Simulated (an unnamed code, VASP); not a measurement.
# BN: VASP beside the unnamed code, part 2 of 2

Wanted: the spread between two codes on one cell, functional and k mesh. The structure shown is the end of the unnamed-code relaxation below.

VASP 6.6.1 and the unnamed code.

So far. Step 3 (VASP: single point, PBE, pair 1): The run ends at a pressure of -2.26 GPa.

## Step 6: VASP: single point, PBE, pair 2 (continued)

Level of this step: PBE; plane waves and PAW (B, N) (VASP).

Numbers of over 12 decimals in the logs are rounded to 6 here.

From OUTCAR (step 6):

```text
  Total        0.0138216      0.0138216      0.5436055      0.0000000      0.0000000     -0.0000000
  in kB        1.8728920      1.8728920     73.6609189      0.0000000      0.0000000     -0.0000000
  external PRESSURE =      25.8022343 kB  Pullay stress =       0.0000000 kB

 POSITION                                       TOTAL-FORCE (eV/Angst)
 -----------------------------------------------------------------------------------
      0.00000      0.00000      0.00000         0.000000      0.000000      0.000000
      0.90768      0.90768      0.89696        -0.000000     -0.000000     -0.000000
 -----------------------------------------------------------------------------------
    total drift:                                0.000001      0.000001     -0.000002

  FREE ENERGIE OF THE ION-ELECTRON SYSTEM (eV)
  ---------------------------------------------------
  free  energy   TOTEN  =       -17.4516149548 eV

  energy  without entropy=      -17.4516149548  energy(sigma->0) =      -17.45161495

[... 1 part as in an earlier step ...]

[... 2 further parts left out ...]
[key lines of the parts left out:]
E-fermi :   9.5887
```

The run ends at a pressure of 2.58 GPa.

## Step 7: Differences

The two programs side by side:

| quantity | unnamed code | VASP | difference |
| --- | --- | --- | --- |
| pressure (GPa) | 2.39 | 2.58 | -0.19 |
| gap on the k mesh (eV) | 4.253 | 4.246 | +0.007 |

A gap on the mesh is an upper bound, since the band edges may lie between its points.

## Step 8: unnamed code: relaxation, PBE

This run makes the geometry at which the two programs are then compared. The cell compared in this pair holds 12.06 Å³, against 11.82 Å³ for the pair before.

The structure compared here is the end of the unnamed-code relaxation.

Input file input.yaml:

```yaml
crystal:
  lattice:
    - [0.0, 1.8089445814, 1.848283685]
    - [1.8089445814, 0.0, 1.848283685]
    - [1.8089445814, 1.8089445814, 0.0]
  atoms:
    - { symbol: B, position: [0.0, 0.0, 0.0] }
    - { symbol: "N", position: [0.25, 0.25, 0.25] }
  conventional_axes: [[-1, 1, 1], [1, -1, 1], [1, 1, -1]]
kpoints:
  mp_grid: { grid: [12, 12, 12] }
hamiltonian:
  xc: pbe
  pseudopotentials: { kind: paw, paw: { folder: soft_1 } }
scf:
  occupations: { method: fixed }
output:
  forces: true
  stress: true
  eigenvalues: true
relax:
  adjacent_minimum: "off"
  f_tol: 0.001
  max_steps: 60
  cell: { stress_tol: 0.01, fix: [c, angles] }
```

Run with:

```bash
$ dft run input.yaml --threads 4 --pin off --max-ram 10240MiB --backend cpu --events-out ev --progress --plain --runs-dir out
```

Output:

```text
[...]
Crystal: 2 atoms, lattice volume = 12.096 Å³
Basis set: ecut = 420 eV, 259 PW (Γ), exchange–correlation on 36×36×36 points (8 copies of the dense FFT grid, shifted against one another)
Bands: 8, of which v1, the nominal top of the filled ones, is band 4 counted from 1 (3 counted from 0)
Symmetry: 8 space group operations
[...]
k-points: 163 of 1728 (time reversal used)
[...]
P = ⅓ Tr σ = -4.7913 GPa (-47.913 kbar)
--- Band table (eV; the first three rows and the last of 163) ---
[...]
--- Relaxed structure (4 steps of the walk, 4 accepted, 2 SCFs on fresh bases) ---
[...]
cell:  # Å, volume = 12.0581 Å³
    - [0, 1.806092, 1.848283685]
    - [1.806092, 0, 1.848283685]
    - [1.806092, 1.806092, 0]
  atoms:
    - { symbol: B, position: [0, 0, 0] }
    - { symbol: N, position: [0.250000, 0.250000, 0.250000] }
[key lines of the parts left out:]
SCF converged after 4 iterations
Free energy (F): -542.269512 eV
Fermi energy:    10.917850 eV
```

Wall time 12 s (4 threads of Intel Xeon at 2.50GHz (Skylake/Cascade Lake), shared host); peak memory 0.33 GiB.

## Step 9: VASP: single point, PBE, pair 3

The same cell, functional and mesh now go to VASP, with its own data sets.

Input file INCAR:

```
SYSTEM = BN
PREC = Accurate
ENCUT = 600
EDIFF = 1E-06
NELM = 120
ISMEAR = 0
SIGMA = 0.01
LREAL = .FALSE.
ALGO = Normal
GGA = PE
NBANDS = 10
LORBIT = 11
LWAVE = .FALSE.
LCHARG = .FALSE.
ISIF = 2
LASPH = .TRUE.
GGA_COMPAT = .FALSE.
EFERMI = MIDGAP
```

Input file POSCAR:

```
BN
1.0
    0.0000000000      1.8060921594      1.8482836850
    1.8060921594      0.0000000000      1.8482836850
    1.8060921594      1.8060921594      0.0000000000
B N
1 1
Direct
    0.0000000000      0.0000000000      0.0000000000
    0.2500000000      0.2500000000      0.2500000000
```

Input file KPOINTS:

```
Automatic mesh
0
Gamma
12 12 12
0 0 0
```

The projector-augmented-wave data sets are B and N (PBE family, release 64).

Run with:

```bash
$ mpirun -np 1 vasp_std
```

Output:

```text
[... set-up lines as in an earlier step ...]
 entering main loop
       N       E                     dE             d eps       ncg     rms          rms(c)
DAV:   1     0.140274106744E+02    0.14027E+02   -0.55244E+03  3324   0.889E+02
DAV:   2    -0.177635091181E+02   -0.31791E+02   -0.30848E+02  3896   0.195E+02
DAV:   3    -0.183777486668E+02   -0.61424E+00   -0.61288E+00  3830   0.237E+01
DAV:   4    -0.183787497668E+02   -0.10011E-02   -0.10011E-02  3632   0.986E-01
[...]
DAV:  10    -0.174445279557E+02   -0.80706E-04   -0.11719E-04  3538   0.105E-01    0.148E-02
DAV:  11    -0.174445331419E+02   -0.51862E-05   -0.91606E-06  3806   0.266E-02    0.943E-03
DAV:  12    -0.174445331669E+02   -0.24965E-07   -0.16529E-06  2126   0.998E-03
   1 F= -.17444533E+02 E0= -.17444533E+02  d E =0.000000E+00
```

OUTCAR, selected parts (step 9):

```text
  Total        0.0081507      0.0081507     -1.0743290      0.0000000      0.0000000      0.0000000
  in kB        1.0830008      1.0830008   -142.7478107      0.0000000      0.0000000      0.0000000
  external PRESSURE =     -46.8606030 kB  Pullay stress =       0.0000000 kB

 POSITION                                       TOTAL-FORCE (eV/Angst)
 -----------------------------------------------------------------------------------
      0.00000      0.00000      0.00000         0.000000      0.000000      0.000000
      0.90305      0.90305      0.92414        -0.000000     -0.000000     -0.000000
 -----------------------------------------------------------------------------------
    total drift:                               -0.000001     -0.000001      0.000003

  FREE ENERGIE OF THE ION-ELECTRON SYSTEM (eV)
  ---------------------------------------------------
  free  energy   TOTEN  =       -17.4445331669 eV

  energy  without entropy=      -17.4445331669  energy(sigma->0) =      -17.44453317

[... 1 part as in an earlier step ...]

[... 2 further parts left out ...]
[key lines of the parts left out:]
E-fermi :   9.3442
```

The run ends at a pressure of -4.69 GPa.

## Step 10: Side by side

Compared:

| quantity | unnamed code | VASP | difference |
| --- | --- | --- | --- |
| pressure (GPa) | -4.79 | -4.69 | -0.11 |
| gap on the k mesh (eV) | 4.239 | 4.232 | +0.007 |

A gap on the mesh is an upper bound, since the band edges may lie between its points.

## Step 11: What came out

```yaml
difference_in_gap_on_the_k_mesh_single_point_pbe_pair_1: 0.0067 eV
difference_in_gap_on_the_k_mesh_single_point_pbe_pair_2: 0.0069 eV
difference_in_gap_on_the_k_mesh_single_point_pbe_pair_3: 0.0066 eV
```

**Reading.** The difference in gap on the k mesh is 0.0069 eV (single point, PBE, pair 2), within the 0.08 eV picked in this series as the mark of a large difference. 5 further pairs of this series are not shown here. How closely two codes agree says nothing of how well the functional describes the real material.

[Lines on the potential files, build, host, timing and source positions are cut from VASP's logs without a mark.]

[Logs are printed without paths, hosts, clocks, repeated set-up lines and the standing remarks that a program may print on its own settings, such as how far it seeks lower states.]

[Hosts, paths, dates, database ids (printed as entryN), source tags and the programs' standing remarks are cut or masked in the printed files.]

[VASP runs that did not converge can be left out without a line of their own.]
